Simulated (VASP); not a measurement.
# ZrCoF6 (Fm-3m) in VASP: further runs

ZrCoF6 is run at these levels: PBEsol+U; tasks: single point.

Program: VASP 6.6.1. These are calculated values, not measurements. Logs are shortened: lines on timing, memory, paths and dates and some standing lists are left out, and cuts for length are marked.

**1. The cell of the first run**

Symmetry: Fm-3m, No. 225, cubic system. The conventional cell has a = 7.989 Å, b = 7.989 Å, c = 7.989 Å, α = 90.00°, β = 90.00°, γ = 90.00°. Within 2.6 Å of Zr (site symmetry m-3m) lie 6 F at 1.98 Å. Within 2.7 Å of Co (site symmetry m-3m) lie 6 F at 2.01 Å. Within 2.6 Å of F (site symmetry 4mm) lie 1 Zr at 1.98 Å and 1 Co at 2.01 Å.

**2. Single point, PBEsol+U, collinear spin, ferromagnetic start**

INCAR

```
ALGO     = Normal         # electronic algorithm
EDIFF    = 1E-7           # SCF threshold, eV
ENCUT    = 520            # plane-wave cutoff, eV
GGA      = PS             # functional
ISIF     = 2              # what is computed and relaxed
ISMEAR   = 0              # smearing method
ISPIN    = 2              # spin polarisation
LASPH    = T              # aspherical terms in the spheres
LCHARG   = T              # write CHGCAR
LDAU     = T              # DFT+U
LDAUJ    = 0 0 0        
LDAUL    = -1 2 -1        # shell
LDAUPRINT= 1            
LDAUTYPE = 2            
LDAUU    = 0 4 0          # U, eV
LELF     = T              # ELF
LMAXMIX  = 4              # l up to which the mixer works
LORBIT   = 11             # projections on sites
LREAL    = F              # projectors in reciprocal space
LVHAR    = T            
LWAVE    = F              # write WAVECAR
MAGMOM   = 0.01 2.88 0.03 0.02 0.03 0.02 0.03 0.03 # initial moments
NBANDS   = 46             # bands
NELM     = 150            # most SCF steps
PREC     = Accurate       # precision mode
SIGMA    = 0.05           # smearing width, eV
```

KPOINTS

```
k-points
0
Gamma
  4 4 4
```

POSCAR

```
ZrCoF6
1.0
    0.0000000000      3.9944997300      3.9944997300
    3.9944997300      0.0000000000      3.9944997300
    3.9944997300      3.9944997300      0.0000000000
Zr Co F
1 1 6
Direct
    0.5000000000      0.5000000000      0.5000000000
    0.0000000000      0.0000000000      0.0000000000
    0.7480000000      0.2520000000      0.2520000000
    0.2520000000      0.7480000000      0.2520000000
    0.2520000000      0.7480000000      0.7480000000
    0.7480000000      0.2520000000      0.7480000000
    0.2520000000      0.2520000000      0.7480000000
    0.7480000000      0.7480000000      0.2520000000
```

Potentials or basis: VASP PAW PBE potentials, release 64 (Zr_sv, Co, F).

Run with:

```bash
$ cat potpaw_PBE.64/Zr_sv/POTCAR potpaw_PBE.64/Co/POTCAR potpaw_PBE.64/F/POTCAR > POTCAR
$ mpirun -np 1 vasp_std > vasp.out
```

OUTCAR:

```text
EDIFF = 1E-7
   ENCUT = 520
   GGA = PS
   ISIF = 2
   ISMEAR = 0
   ISPIN = 2
   LASPH = T
   LORBIT = 11
   LREAL = F
   NELM = 150
   PREC = Accurate

 ion  position               nearest neighbor table
   1  0.500  0.500  0.500-   3 1.98   4 1.98   5 1.98   6 1.98   7 1.98   8 1.98
   2  0.000  0.000  0.000-   3 2.01   4 2.01   5 2.01   6 2.01   7 2.01   8 2.01
   3  0.748  0.252  0.252-   1 1.98   2 2.01
   4  0.252  0.748  0.252-   1 1.98   2 2.01
   5  0.252  0.748  0.748-   1 1.98   2 2.01
   6  0.748  0.252  0.748-   1 1.98   2 2.01
   7  0.252  0.252  0.748-   1 1.98   2 2.01
   8  0.748  0.748  0.252-   1 1.98   2 2.01

  LATTYP: Found a face centered cubic cell.
 ALAT       =     7.9889994600

  Lattice vectors:

 A1 = (   0.0000000000,   3.9944997300,   3.9944997300)
 A2 = (   3.9944997300,   0.0000000000,   3.9944997300)
 A3 = (   3.9944997300,   3.9944997300,   0.0000000000)

Analysis of symmetry for initial positions (statically):
=====================================================================
 Subroutine PRICEL returns:
 Original cell was already a primitive cell.

 Routine SETGRP: Setting up the symmetry group for a
 face centered cubic supercell.

 Subroutine GETGRP returns: Found 48 space group operations
 (whereof 48 operations were pure point group operations)
 out of a pool of 48 trial point group operations.

The static configuration has the point symmetry O_h .

Analysis of symmetry for dynamics (positions and initial velocities):
=====================================================================
 Subroutine PRICEL returns:
 Original cell was already a primitive cell.

 Routine SETGRP: Setting up the symmetry group for a
 face centered cubic supercell.

 Subroutine GETGRP returns: Found 48 space group operations
 (whereof 48 operations were pure point group operations)
 out of a pool of 48 trial point group operations.

The dynamic configuration has the point symmetry O_h .

Analysis of structural, dynamic, and magnetic symmetry:
=====================================================================
 Subroutine PRICEL returns:
 Original cell was already a primitive cell.

 Routine SETGRP: Setting up the symmetry group for a
 face centered cubic supercell.

 Subroutine GETGRP returns: Found 16 space group operations
 (whereof 16 operations were pure point group operations)
 out of a pool of 48 trial point group operations.

The overall configuration has the point symmetry D_4h.

 Subroutine INISYM returns: Found 16 space group operations
 (whereof 16 operations are pure point group operations),
 and found     1 'primitive' translations

----------------------------------------------------------------------------------------

                                     Primitive cell

  volume of cell :     127.4727

  direct lattice vectors                    reciprocal lattice vectors
     0.000000000  3.994499730  3.994499730    -0.125172120  0.125172120  0.125172120
     3.994499730  0.000000000  3.994499730     0.125172120 -0.125172120  0.125172120
     3.994499730  3.994499730  0.000000000     0.125172120  0.125172120 -0.125172120

  length of vectors
     5.649075693  5.649075693  5.649075693     0.216804472  0.216804472  0.216804472

  position of ions in fractional coordinates (direct lattice)
     0.500000000  0.500000000  0.500000000
     0.000000000  0.000000000  0.000000000
     0.748000000  0.252000000  0.252000000
     0.252000000  0.748000000  0.252000000
     0.252000000  0.748000000  0.748000000
     0.748000000  0.252000000  0.748000000
     0.252000000  0.252000000  0.748000000
     0.748000000  0.748000000  0.252000000

  ion indices of the primitive-cell ions
   primitive index   ion index
                 1           1
                 2           2
                 3           3
                 4           4
                 5           5
                 6           6
                 7           7
                 8           8

----------------------------------------------------------------------------------------

[... 70 lines left out ...]
   EMIN   =  10.00;   EMAX   =-10.00  energy-range for DOS
   EFERMI =   0.00;   METHOD = LEGACY
   ISMEAR =     0;   SIGMA  =   0.05  broadening in eV -4-tet -1-fermi 0-gaus
   EFERMI_NEDOS =   21; number of points for ismear=-14 and -15
   IALGO  =     38    algorithm
   IMIX   =      4    mixing-type and parameters
     AMIX     =   0.40;   BMIX     =  1.00
     AMIX_MAG =   1.60;   BMIX_MAG =  1.00
  volume/ion in A,a.u.               =      15.93       107.53
  Fermi-wavevector in a.u.,A,eV,Ry     =   1.294343  2.445953 22.794154  1.675323
  Thomas-Fermi vector in A             =   2.425932
   LORBIT       =     11    0 simple, 1 ext, 2 COOP (PROOUT), +10 PAW based schemes
 LDA+U is selected, type is set to LDAUTYPE =  2
   angular momentum for each species LDAUL =    -1    2   -1
   U (eV)           for each species LDAUU =   0.0  4.0  0.0
   J (eV)           for each species LDAUJ =   0.0  0.0  0.0
   GGA     = PS    functional components
   LHFCALC =     F    Hartree Fock is set to
   AEXX    =    0.0000 exact exchange contribution
   IVDW    =     0    specifies the selected vdW correction
   LEPSILON=     F    determine dielectric tensor
   LRPA    =     F    only Hartree local field effects (RPA)
 spin polarized calculation
 Gauss-broadening in eV      SIGMA  =   0.05
  energy-cutoff  :      520.00
  volume of cell :      127.47
 maximum number of plane-waves:      3479
 NGX is ok and might be reduce to    42
   NGX = 21   NGY = 21   NGZ = 21

atom =   2  type =  2  l = 2

 onsite density matrix

spin component  1

  0.9725 -0.0000 -0.0000 -0.0000 -0.0000
 -0.0000  0.9725 -0.0000 -0.0000 -0.0000
 -0.0000 -0.0000  1.0235 -0.0000 -0.0007
 -0.0000 -0.0000 -0.0000  0.9758 -0.0000
 -0.0000 -0.0000 -0.0007 -0.0000  1.0226

spin component  2

  0.9672 -0.0000 -0.0000 -0.0000  0.0000
 -0.0000  0.9672  0.0000 -0.0000  0.0000
 -0.0000  0.0000  0.1055  0.0000 -0.0069
 -0.0000 -0.0000  0.0000  0.0276  0.0000
  0.0000  0.0000 -0.0069  0.0000  0.0976

 occupancies and eigenvectors

  o =  0.0276  v =  0.0000  0.0000  0.0000  0.0000  0.0000  0.0000 -0.0000 -0.0000 -1.0000 -0.0000      0.0000  0.0000  0.0000  0.0000  0.0000  0.0000  0.0000  0.0000  0.0000  0.0000
  o =  0.0936  v =  0.0000  0.0000  0.0000  0.0000  0.0000  0.0000  0.0000  0.5000 -0.0000  0.8660      0.0000  0.0000  0.0000  0.0000  0.0000  0.0000  0.0000  0.0000  0.0000  0.0000
  o =  0.1095  v =  0.0000  0.0000  0.0000  0.0000  0.0000  0.0000  0.0000 -0.8660  0.0000  0.5000      0.0000  0.0000  0.0000  0.0000  0.0000  0.0000  0.0000  0.0000  0.0000  0.0000
  o =  0.9672  v =  0.0000  0.0000  0.0000  0.0000  0.0000  0.0000  1.0000 -0.0000 -0.0000  0.0000      0.0000  0.0000  0.0000  0.0000  0.0000  0.0000  0.0000  0.0000  0.0000  0.0000
  o =  0.9672  v =  0.0000  0.0000  0.0000  0.0000  0.0000  1.0000  0.0000  0.0000  0.0000  0.0000      0.0000  0.0000  0.0000  0.0000  0.0000  0.0000  0.0000  0.0000  0.0000  0.0000
  o =  0.9725  v =  0.0000 -1.0000  0.0000  0.0000  0.0000  0.0000  0.0000  0.0000  0.0000  0.0000      0.0000  0.0000  0.0000  0.0000  0.0000  0.0000  0.0000  0.0000  0.0000  0.0000
  o =  0.9725  v =  1.0000  0.0000  0.0000  0.0000  0.0000  0.0000  0.0000  0.0000  0.0000  0.0000      0.0000  0.0000  0.0000  0.0000  0.0000  0.0000  0.0000  0.0000  0.0000  0.0000
  o =  0.9758  v =  0.0000 -0.0000  0.0000 -1.0000  0.0000  0.0000  0.0000  0.0000  0.0000  0.0000      0.0000  0.0000  0.0000  0.0000  0.0000  0.0000  0.0000  0.0000  0.0000  0.0000
  o =  1.0222  v =  0.0000  0.0000  0.5000  0.0000  0.8660  0.0000  0.0000  0.0000  0.0000  0.0000      0.0000  0.0000  0.0000  0.0000  0.0000  0.0000  0.0000  0.0000  0.0000  0.0000
  o =  1.0239  v =  0.0000 -0.0000 -0.8660 -0.0000  0.5000  0.0000  0.0000  0.0000  0.0000  0.0000      0.0000  0.0000  0.0000  0.0000  0.0000  0.0000  0.0000  0.0000  0.0000  0.0000

 number of electron      63.0000020 magnetization       3.0000000

 Free energy of the ion-electron system (eV)
  ---------------------------------------------------
  ext. energy  EPLUGINS =         0.00000000
  ---------------------------------------------------
  free energy    TOTEN  =       -51.11478373 eV

  energy without entropy =      -51.11478373  energy(sigma->0) =      -51.11478373

 E-fermi :   0.0868     XC(G=0):  -8.4656

 val. band max:       -0.3196920069   @ k =   0.5000   0.0000   0.5000
 cond. band min:       2.7932975609   @ k =   0.0000   0.0000   0.0000
 fundamental gap:      3.1129895678
 Fermi energy:         0.0868241471

 spin component 1

 k-point     1 :       0.0000    0.0000    0.0000
  band No.  band energies     occupation
      1     -48.2723      1.00000
      2     -27.1185      1.00000
      3     -27.1185      1.00000
      4     -27.0599      1.00000
      5     -22.7387      1.00000
      6     -22.5513      1.00000
[... 587 lines left out ...]
     42      10.1214      0.00000
     43      11.9273      0.00000
 Fermi energy:         0.0868241471

 spin component 2

 k-point     1 :       0.0000    0.0000    0.0000
  band No.  band energies     occupation
      1     -48.2585      1.00000
      2     -27.0967      1.00000
      3     -27.0967      1.00000
      4     -27.0434      1.00000
      5     -22.6779      1.00000
      6     -22.4568      1.00000
[... 587 lines left out ...]
     42      10.2231      0.00000
     43      12.2682      0.00000
 [bands above 43 left out]

------------------------ aborting loop because EDIFF is reached ----------------------------------------

  FORCE on cell =-STRESS in cart. coord.  units (eV):
  Direction    XX          YY          ZZ          XY          YZ          ZX
  --------------------------------------------------------------------------------------
  -------------------------------------------------------------------------------------
  Total        2.1380130      2.5950777      2.1380130      0.0000000      0.0000000      0.0000000
  in kB       26.8722315     32.6169815     26.8722315      0.0000000      0.0000000      0.0000000
  external PRESSURE =      28.7871482 kB  Pullay stress =       0.0000000 kB

 VOLUME and BASIS-vectors are now :
 -----------------------------------------------------------------------------
  energy-cutoff  :      520.00
  volume of cell :      127.47
      direct lattice vectors                 reciprocal lattice vectors
     0.000000000  3.994499730  3.994499730    -0.125172120  0.125172120  0.125172120
     3.994499730  0.000000000  3.994499730     0.125172120 -0.125172120  0.125172120
     3.994499730  3.994499730  0.000000000     0.125172120  0.125172120 -0.125172120

 POSITION                                       TOTAL-FORCE (eV/Angst)
 -----------------------------------------------------------------------------------
      3.99450      3.99450      3.99450        -0.000000      0.000000      0.000000
      0.00000      0.00000      0.00000        -0.000000      0.000000      0.000000
      2.01323      3.99450      3.99450        -0.807070      0.000000      0.000000
      3.99450      2.01323      3.99450         0.000000     -0.361045      0.000000
      5.97577      3.99450      3.99450         0.807070      0.000000      0.000000
      3.99450      5.97577      3.99450         0.000000      0.361045      0.000000
      3.99450      3.99450      2.01323         0.000000      0.000000     -0.807070
      3.99450      3.99450      5.97577         0.000000      0.000000      0.807070
 -----------------------------------------------------------------------------------
    total drift:                               -0.000000     -0.000000      0.000000

  FREE ENERGIE OF THE ION-ELECTRON SYSTEM (eV)
  ---------------------------------------------------
  free  energy   TOTEN  =       -51.1147837328 eV

  energy  without entropy=      -51.1147837328  energy(sigma->0) =      -51.11478373

 total charge

# of ion       s       p       d       tot
------------------------------------------
    1        2.191   6.097   1.396   9.684
    2        0.253   0.341   7.108   7.702
    3        1.735   4.379   0.000   6.115
    4        1.735   4.377   0.000   6.112
    5        1.735   4.379   0.000   6.115
    6        1.735   4.377   0.000   6.112
    7        1.735   4.379   0.000   6.115
    8        1.735   4.379   0.000   6.115
--------------------------------------------------
tot         12.856  32.709   8.504  54.069

 magnetization (x)

# of ion       s       p       d       tot
------------------------------------------
    1        0.003   0.003   0.016   0.022
    2        0.011   0.011   2.799   2.821
    3        0.002   0.023   0.000   0.026
    4        0.003   0.015   0.000   0.017
    5        0.002   0.023   0.000   0.026
    6        0.003   0.015   0.000   0.017
    7        0.002   0.023   0.000   0.026
    8        0.002   0.023   0.000   0.026
--------------------------------------------------
tot          0.029   0.137   2.815   2.980
```

It took 6 min on 1 thread of Intel Xeon 8259CL, shared host; peak memory 0.38 GiB.

The run converged, but its numbers aren't listed here, since they failed a check.

Caveat: the result breaks the symmetry of the cell; the PAW data sets were made with another functional, which shifts forces and pressure a little; a cell with one magnetic atom can't hold antiferromagnetic order, which such compounds often take.

(Part 1 of 2 ends here.)
